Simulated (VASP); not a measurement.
# Tl11S2I8 (a cell with a defect) in VASP: further runs

Runs on Tl11S2I8 (a cell with a defect). Level: PBE. Tasks: single point.

All numbers are computed with VASP 6.6.1; they aren't measurements. Logs are shortened: lines on timing, memory, paths and dates and some standing lists are left out, and cuts for length are marked.

**1. The cell of the first run**

The cell holds a defect, 21 atoms: a = 9.521 Å, b = 9.521 Å, c = 10.037 Å, α = 90.00°, β = 90.00°, γ = 90.00°.

**2. Single point, PBE**

The input, INCAR:

```
SYSTEM = Tl11S2I8
PREC = Accurate
ENCUT = 400
EDIFF = 1E-6
ISMEAR = -1
SIGMA = 0.05
LREAL = .FALSE.
LASPH = .TRUE.
NELM = 120
ALGO = Normal
ISIF = 2
LWAVE = .FALSE.
LCHARG = .FALSE.
GGA = PE
NELECT = 212.0
NBANDS = 122
GGA_COMPAT = .FALSE.
```

The input, KPOINTS:

```
regular mesh
0
G
  1 1 1
  0 0 0
```

The input, POSCAR:

```
Tl11S2I8
1.0
    9.5212330000      0.0000000000      0.0000000000
    0.0000000000      9.5212330000      0.0000000000
    0.0000000000      0.0000000000     10.0366710000
Tl S I
11 2 8
Direct
    0.4569681259      0.7199172628      0.4478277708
    0.4338723777     -0.0011343069      0.6336463554
    0.5986304505      0.8232967306      0.0196080952
    0.1478905096      0.8145058523      0.4984521262
    1.0154042024      0.3854122675      0.4613083362
    0.1426075803      0.5441942236     -0.1509464642
    0.7159471888      0.3897184325      0.0052208546
   -0.0888435353      0.0083917703      0.7126167631
    0.5893984529      0.6095429027      0.7443703196
   -0.0112485431      0.0232217823      0.1080637195
    0.4930033747      0.2738405835      0.2125107020
    0.1180519372      0.0664199689      0.5673295458
    0.5001558097      0.5715016112     -0.0183128450
    0.3299362593      0.4124360784      0.6036463684
    0.7626743301      0.3009484171      0.7386911457
    0.2013394694      0.8835410288      0.9284851521
    0.8852739976      0.7393790279      0.9198269028
    0.7247485699      0.5220857425      0.3469078542
    0.3098758323      0.9893466529      0.3207238735
    0.7394315421      0.0297860582      0.4558782489
    0.1906265712      0.4329691333      0.1684024514
```

Potentials or basis: VASP PAW PBE potentials, release 64 (Tl_d, S, I).

On the command line:

```bash
$ cat potpaw_PBE.64/Tl_d/POTCAR potpaw_PBE.64/S/POTCAR potpaw_PBE.64/I/POTCAR > POTCAR
$ mpirun -np 1 vasp_gam > vasp.out
```

OUTCAR:

```text
SYSTEM = Tl11S2I8
   PREC = Accurate
   ENCUT = 400
   EDIFF = 1E-6
   ISMEAR = -1
   LREAL = .FALSE.
   LASPH = .TRUE.
   NELM = 120
   ISIF = 2
   GGA = PE
   NELECT = 212.0

 ion  position               nearest neighbor table
   1  0.457  0.720  0.448-   4 3.12  19 3.19   2 3.25  18 3.33   9 3.40  14 3.53
   2  0.434  0.999  0.634-  12 3.15   1 3.25  19 3.36  20 3.43   4 3.51
   3  0.599  0.823  0.020-  13 2.60  17 3.01   9 3.43
   4  0.148  0.815  0.498-  12 2.51  19 2.89   1 3.12   2 3.51   8 3.62
   5  0.015  0.385  0.461-  18 3.27  14 3.33  12 3.36  21 3.41  15 3.77
   6  0.143  0.544  0.849-  17 3.16  14 3.29  16 3.37  21 3.41
   7  0.716  0.390  0.005-  13 2.70  15 2.84  11 3.17   9 3.56  18 3.65  17 3.80
   8  0.911  0.008  0.713-  12 2.51  20 3.06  15 3.13  17 3.31   4 3.62  16 3.71  10 4.04
   9  0.589  0.610  0.744-  13 2.55  15 3.37   1 3.40  14 3.41   3 3.43  17 3.54   7 3.56
  10  0.989  0.023  0.108-  16 3.02  17 3.44  19 3.74   8 4.04
  11  0.493  0.274  0.213-   7 3.17  21 3.28  19 3.40  18 3.50
  12  0.118  0.066  0.567-   4 2.51   8 2.51   2 3.15  19 3.16   5 3.36
  13  0.500  0.572  0.982-   9 2.55   3 2.60   7 2.70
  14  0.330  0.412  0.604-   6 3.29   5 3.33   9 3.41   1 3.53
  15  0.763  0.301  0.739-   7 2.84   8 3.13   9 3.37   5 3.77
  16  0.201  0.884  0.928-  10 3.02  17 3.31   6 3.37   8 3.71
  17  0.885  0.739  0.920-   3 3.01   6 3.16   8 3.31  16 3.31  10 3.44   9 3.54   7 3.80
  18  0.725  0.522  0.347-   5 3.27   1 3.33  11 3.50   7 3.65
  19  0.310  0.989  0.321-   4 2.89  12 3.16   1 3.19   2 3.36  11 3.40  10 3.74
  20  0.739  0.030  0.456-   8 3.06   2 3.43
  21  0.191  0.433  0.168-  11 3.28   6 3.41   5 3.41

  LATTYP: Found a simple tetragonal cell.
 ALAT       =     9.5212330000
 C/A-ratio  =     1.0541356356

  Lattice vectors:

 A1 = (   9.5212330000,   0.0000000000,   0.0000000000)
 A2 = (   0.0000000000,   9.5212330000,   0.0000000000)
 A3 = (   0.0000000000,   0.0000000000,  10.0366710000)

Analysis of symmetry for initial positions (statically):
=====================================================================
 Subroutine PRICEL returns:
 Original cell was already a primitive cell.

 Routine SETGRP: Setting up the symmetry group for a
 simple tetragonal supercell.

 Subroutine GETGRP returns: Found  1 space group operations
 (whereof  1 operations were pure point group operations)
 out of a pool of 16 trial point group operations.

The static configuration has the point symmetry C_1 .

Analysis of symmetry for dynamics (positions and initial velocities):
=====================================================================
 Subroutine PRICEL returns:
 Original cell was already a primitive cell.
[... 130 lines left out ...]
   POTIM  = 0.5000    time-step for ionic-motion
   TEBEG  =    0.0;   TEEND  =   0.0 temperature during run
   PSTRESS=    0.0 pullay stress
   NELECT =     212.0000    total number of electrons
   NUPDOWN=      -1.0000    fix difference up-down
   EMIN   =  10.00;   EMAX   =-10.00  energy-range for DOS
   EFERMI =   0.00;   METHOD = LEGACY
   ISMEAR =    -1;   SIGMA  =   0.05  broadening in eV -4-tet -1-fermi 0-gaus
   EFERMI_NEDOS =   21; number of points for ismear=-14 and -15
   IALGO  =     38    algorithm
   IMIX   =      4    mixing-type and parameters
     AMIX     =   0.40;   BMIX     =  1.00
     AMIX_MAG =   1.60;   BMIX_MAG =  1.00
  volume/ion in A,a.u.               =      43.33       292.38
  Fermi-wavevector in a.u.,A,eV,Ry     =   1.007383  1.903678 13.807480  1.014821
  Thomas-Fermi vector in A             =   2.140185
   LORBIT       =      0    0 simple, 1 ext, 2 COOP (PROOUT), +10 PAW based schemes
   GGA     = PE    functional components
   LHFCALC =     F    Hartree Fock is set to
   AEXX    =    0.0000 exact exchange contribution
   IVDW    =     0    specifies the selected vdW correction
   LEPSILON=     F    determine dielectric tensor
   LRPA    =     F    only Hartree local field effects (RPA)
 non-spin polarized calculation
  energy-cutoff  :      400.00
  volume of cell :      909.86
 maximum number of plane-waves:      8263
 NGX is ok and might be reduce to    64
   NGX = 31   NGY = 31   NGZ = 33

 number of electron     212.0000004 magnetization

 Free energy of the ion-electron system (eV)
  ---------------------------------------------------
  ext. energy  EPLUGINS =         0.00000000
  ---------------------------------------------------
  free energy    TOTEN  =       -48.02124028 eV

  energy without entropy =      -48.02067681  energy(sigma->0) =      -48.02095855

 E-fermi :   3.0140     XC(G=0):  -7.7004

 val. band max:        2.6101342705   @ k =   0.0000   0.0000   0.0000
 cond. band min:       3.4178828541   @ k =   0.0000   0.0000   0.0000
 fundamental gap:      0.8077485836
 Fermi energy:         3.0140086694

 k-point     1 :       0.0000    0.0000    0.0000
  band No.  band energies     occupation
      1     -10.5315      2.00000
      2     -10.4442      2.00000
      3     -10.2081      2.00000
      4      -9.9613      2.00000
      5      -9.8151      2.00000
      6      -9.7110      2.00000
[... 110 lines left out ...]
    117       5.3475      0.00000
    118       5.4994      0.00000
 [bands above 118 left out]

------------------------ aborting loop because EDIFF is reached ----------------------------------------

  FORCE on cell =-STRESS in cart. coord.  units (eV):
  Direction    XX          YY          ZZ          XY          YZ          ZX
  --------------------------------------------------------------------------------------
  -------------------------------------------------------------------------------------
  Total       25.1287449     19.6065183     26.6135801      0.0812262      1.1078926     -7.3785255
  in kB       44.2491880     34.5251033     46.8638332      0.1430311      1.9508872    -12.9928400
  external PRESSURE =      41.8793748 kB  Pullay stress =       0.0000000 kB

 VOLUME and BASIS-vectors are now :
 -----------------------------------------------------------------------------
  energy-cutoff  :      400.00
  volume of cell :      909.86
      direct lattice vectors                 reciprocal lattice vectors
     9.521233000  0.000000000  0.000000000     0.105028414  0.000000000  0.000000000
     0.000000000  9.521233000  0.000000000     0.000000000  0.105028414  0.000000000
     0.000000000  0.000000000 10.036671000     0.000000000  0.000000000  0.099634630

 POSITION                                       TOTAL-FORCE (eV/Angst)
 -----------------------------------------------------------------------------------
      4.35090      6.85450      4.49470         0.916862     -0.788729     -0.201921
      4.13100      9.51043      6.35970        -0.203704      0.646497      0.179415
      5.69970      7.83880      0.19680        -0.583204      0.919813      0.604544
      1.40810      7.75510      5.00280        -1.061829     -1.368473      0.295059
      0.14667      3.66960      4.63000        -0.049536     -0.414387     -0.122156
      1.35780      5.18140      8.52167         0.523928     -0.219795      0.359101
[... 13 lines left out ...]
      7.04030      0.28360      4.57550        -0.381139     -0.250762     -0.512364
      1.81500      4.12240      1.69020        -0.137987     -0.059816      0.209070
 -----------------------------------------------------------------------------------
    total drift:                                0.000476      0.000408     -0.000521

  FREE ENERGIE OF THE ION-ELECTRON SYSTEM (eV)
  ---------------------------------------------------
  free  energy   TOTEN  =       -48.0212402776 eV

  energy  without entropy=      -48.0206768143  energy(sigma->0) =      -48.02095855
```

OSZICAR:

```text
N       E                     dE             d eps       ncg     rms          rms(c)
DAV:   1     0.145764810639E+04    0.14576E+04   -0.97580E+04   268   0.129E+03
DAV:   2     0.864606509814E+02   -0.13712E+04   -0.13397E+04   278   0.301E+02
DAV:   3    -0.463363405184E+02   -0.13280E+03   -0.13033E+03   280   0.685E+01
DAV:   4    -0.519057056282E+02   -0.55694E+01   -0.55428E+01   272   0.139E+01
DAV:   5    -0.520670998497E+02   -0.16139E+00   -0.16135E+00   312   0.271E+00    0.168E+01
DAV:   6    -0.480520581432E+02    0.40150E+01   -0.77687E+00   320   0.828E+00    0.114E+01
DAV:   7    -0.481530017691E+02   -0.10094E+00   -0.75051E+00   256   0.578E+00    0.480E+00
DAV:   8    -0.480144254914E+02    0.13858E+00   -0.16538E+00   288   0.325E+00    0.226E+00
DAV:   9    -0.480104017175E+02    0.40238E-02   -0.32609E-01   256   0.137E+00    0.779E-01
DAV:  10    -0.480150623033E+02   -0.46606E-02   -0.54375E-02   288   0.447E-01    0.574E-01
DAV:  11    -0.480183311479E+02   -0.32688E-02   -0.82608E-03   264   0.232E-01    0.299E-01
DAV:  12    -0.480203523787E+02   -0.20212E-02   -0.50843E-03   248   0.200E-01    0.908E-02
DAV:  13    -0.480209699091E+02   -0.61753E-03   -0.12574E-03   272   0.962E-02    0.708E-02
DAV:  14    -0.480211597969E+02   -0.18989E-03   -0.33590E-04   264   0.445E-02    0.435E-02
DAV:  15    -0.480212208000E+02   -0.61003E-04   -0.51626E-05   264   0.201E-02    0.230E-02
DAV:  16    -0.480212371752E+02   -0.16375E-04   -0.24883E-05   216   0.114E-02    0.755E-03
DAV:  17    -0.480212396148E+02   -0.24395E-05   -0.26398E-06   208   0.507E-03    0.381E-03
DAV:  18    -0.480212402776E+02   -0.66285E-06   -0.77248E-07   144   0.246E-03
   1 F= -.48021240E+02 E0= -.48020959E+02  d E =-.563463E-03
```

stdout:

```text
POSCAR found type information on POSCAR TlS I
 POSCAR found :  3 types and      21 ions
 scaLAPACK will be used
 -----------------------------------------------------------------------------
|                                                                             |
|                                                                             |
|     You have a (more or less) 'large supercell' and for larger cells it     |
|     might be more efficient to use real-space projection operators.         |
|     Therefore, try LREAL= Auto in the INCAR file.                           |
|     Mind: For very accurate calculation, you might also keep the            |
|     reciprocal projection scheme (i.e. LREAL=.FALSE.).                      |
|                                                                             |
 -----------------------------------------------------------------------------

 LDA part: xc-table for (Slater+PW92), standard interpolation
 POSCAR, INCAR and KPOINTS ok, starting setup
 FFT: planning ... GRIDC
 FFT: planning ... GRID_SOFT
 FFT: planning ... GRID
 WAVECAR not read
 entering main loop
 the old and the new charge density differ
 old charge density:   211.00000 new  212.00000
    0.168E+01
```

It took 1.9 min on 1 thread of Intel Xeon 8481C, shared host; peak memory 0.57 GiB.

What came out:

```
Free energy   : -48.0212 eV
Largest force : 1.926 eV/Å
```

Forces in eV/Å, atoms in the order of the input:
```
Tl   0.917 -0.789 -0.202
Tl  -0.204  0.646  0.179
Tl  -0.583  0.920  0.605
Tl  -1.062 -1.368  0.295
Tl  -0.050 -0.414 -0.122
Tl   0.524 -0.220  0.359
Tl   0.469  0.274  1.477
Tl  -0.553 -0.026  0.994
Tl   0.262  0.100 -1.200
Tl  -0.153  0.220  0.369
Tl  -0.133  0.081  0.288
S    0.674  1.192  0.115
S   -1.000 -0.829  0.461
I    0.057 -0.060 -0.254
I    0.000  0.383 -1.286
I    1.684  0.160 -0.335
I   -0.834 -0.720  0.210
I   -0.350  0.173 -0.026
I    0.855  0.587 -1.622
I   -0.381 -0.251 -0.512
I   -0.138 -0.060  0.209
```

Caveat: the k points lie up to 0.66 Å⁻¹ apart; the cell carries a net charge on a neutralising background, which shifts energy and pressure; the cell is charged against a uniform background, so pressure and absolute levels hang on convention; the atoms stand as in a frame of molecular dynamics; spin-orbit coupling is left out, which moves the levels of the heavy elements.

**3. Single point, PBE**

The input, INCAR:

```
SYSTEM = Tl11S2I8
ALGO     = Normal         ! electronic algorithm
EDIFF    = 1E-6           ! SCF threshold, eV
ENCUT    = 400            ! plane-wave cutoff, eV
GGA      = PE             ! functional
GGA_COMPAT= .FALSE.      
ISIF     = 2              ! what is computed and relaxed
ISMEAR   = -1             ! smearing method
LASPH    = .TRUE.         ! aspherical terms in the spheres
LCHARG   = .FALSE.        ! write CHGCAR
LREAL    = .FALSE.        ! projectors in reciprocal space
LWAVE    = .FALSE.        ! write WAVECAR
NBANDS   = 122            ! bands
NELECT   = 212.0        
NELM     = 120            ! most SCF steps
PREC     = Accurate       ! precision mode
SIGMA    = 0.05           ! smearing width, eV
```

The input, KPOINTS:

```
k-points
0
G
  1 1 1
  0 0 0
```

The input, POSCAR:

```
Tl11S2I8
1.0
    9.5212330000      0.0000000000      0.0000000000
    0.0000000000      9.5212330000      0.0000000000
    0.0000000000      0.0000000000     10.0366710000
Tl S I
11 2 8
Direct
    0.6501783960      0.8221414180      0.4434039932
    0.3612242238      0.1283132132      0.5001957322
    0.5498237466      0.8510452375      0.0682098676
    0.1026127603      0.7966510220      0.5117633128
    0.9949341645      0.3586720333      0.5254431474
    0.2505557841      0.5229889868     -0.1350945946
    0.7526021052      0.2765923279      0.0083294551
   -0.0766812450      0.0095365800      0.7374656398
    0.6542534985      0.6074738429      0.7431647406
   -0.0093265232      0.0640988410      0.2267584541
    0.3608566243      0.3082373890      0.2035535488
    0.1234924090      0.0815650662      0.4675952813
    0.4896739739      0.5192919867      0.0197376202
    0.3120184119      0.5367162005      0.5506108549
    0.6967059834      0.2045323332      0.7101956416
    0.2319027378      0.8648984853      0.8847156592
    0.9572289639      0.5454335589      0.8826532224
    0.7417001559      0.5248900011      0.3644236221
    0.2951193401      0.8330643731      0.2717335260
    0.6975462107      0.1514089614      0.3542708534
    0.0560746702      0.4095582999      0.2532313752
```

Potentials or basis: VASP PAW PBE potentials, release 64 (Tl_d, S, I).

On the command line:

```bash
$ cat potpaw_PBE.64/Tl_d/POTCAR potpaw_PBE.64/S/POTCAR potpaw_PBE.64/I/POTCAR > POTCAR
$ mpirun -np 1 vasp_gam > vasp.out
```

Run time: 3 min. Hardware: 1 thread of Intel Xeon 8481C, shared host; peak memory 0.58 GiB.

Results (log left out):

* Free energy: -48.2722 eV
* Largest force: 3.359 eV/Å

Forces on the atoms (eV/Å):
```
Tl  -0.197  0.038  0.068
Tl   3.064  0.474  0.543
Tl  -0.290 -0.595 -0.156
Tl  -0.381 -0.528  0.393
Tl  -0.307 -0.063  1.546
Tl   1.362 -0.394  0.153
Tl  -0.205  0.564  0.582
Tl   1.057 -0.892 -0.081
Tl  -0.260 -0.291  0.376
Tl   0.092 -0.031 -0.682
Tl   0.617  0.356 -0.151
S   -3.331  0.186  0.396
S    0.992 -0.027 -0.393
I    0.523 -0.364 -0.109
I   -1.208  0.753 -0.282
I    0.371  0.393 -0.195
I   -2.358 -0.054  0.043
I   -0.939  0.388  0.375
I    0.575 -0.019 -0.462
I    0.154 -0.099 -0.087
I    0.669  0.207 -1.878
```

Levels at points of the mesh, in eV from the Fermi level:
```csv
k point,band 103,band 104,band 105,band 106,band 107,band 108,band 109,band 110
"(0.00, 0.00, 0.00)",-1.24,-1.13,-1.01,-0.40,0.41,0.64,0.94,1.30
```

Caveat: the k points lie up to 0.66 Å⁻¹ apart; the cell carries a net charge on a neutralising background, which shifts energy and pressure; the cell is charged against a uniform background, so pressure and absolute levels hang on convention; spin-orbit coupling is left out, which moves the levels of the heavy elements.
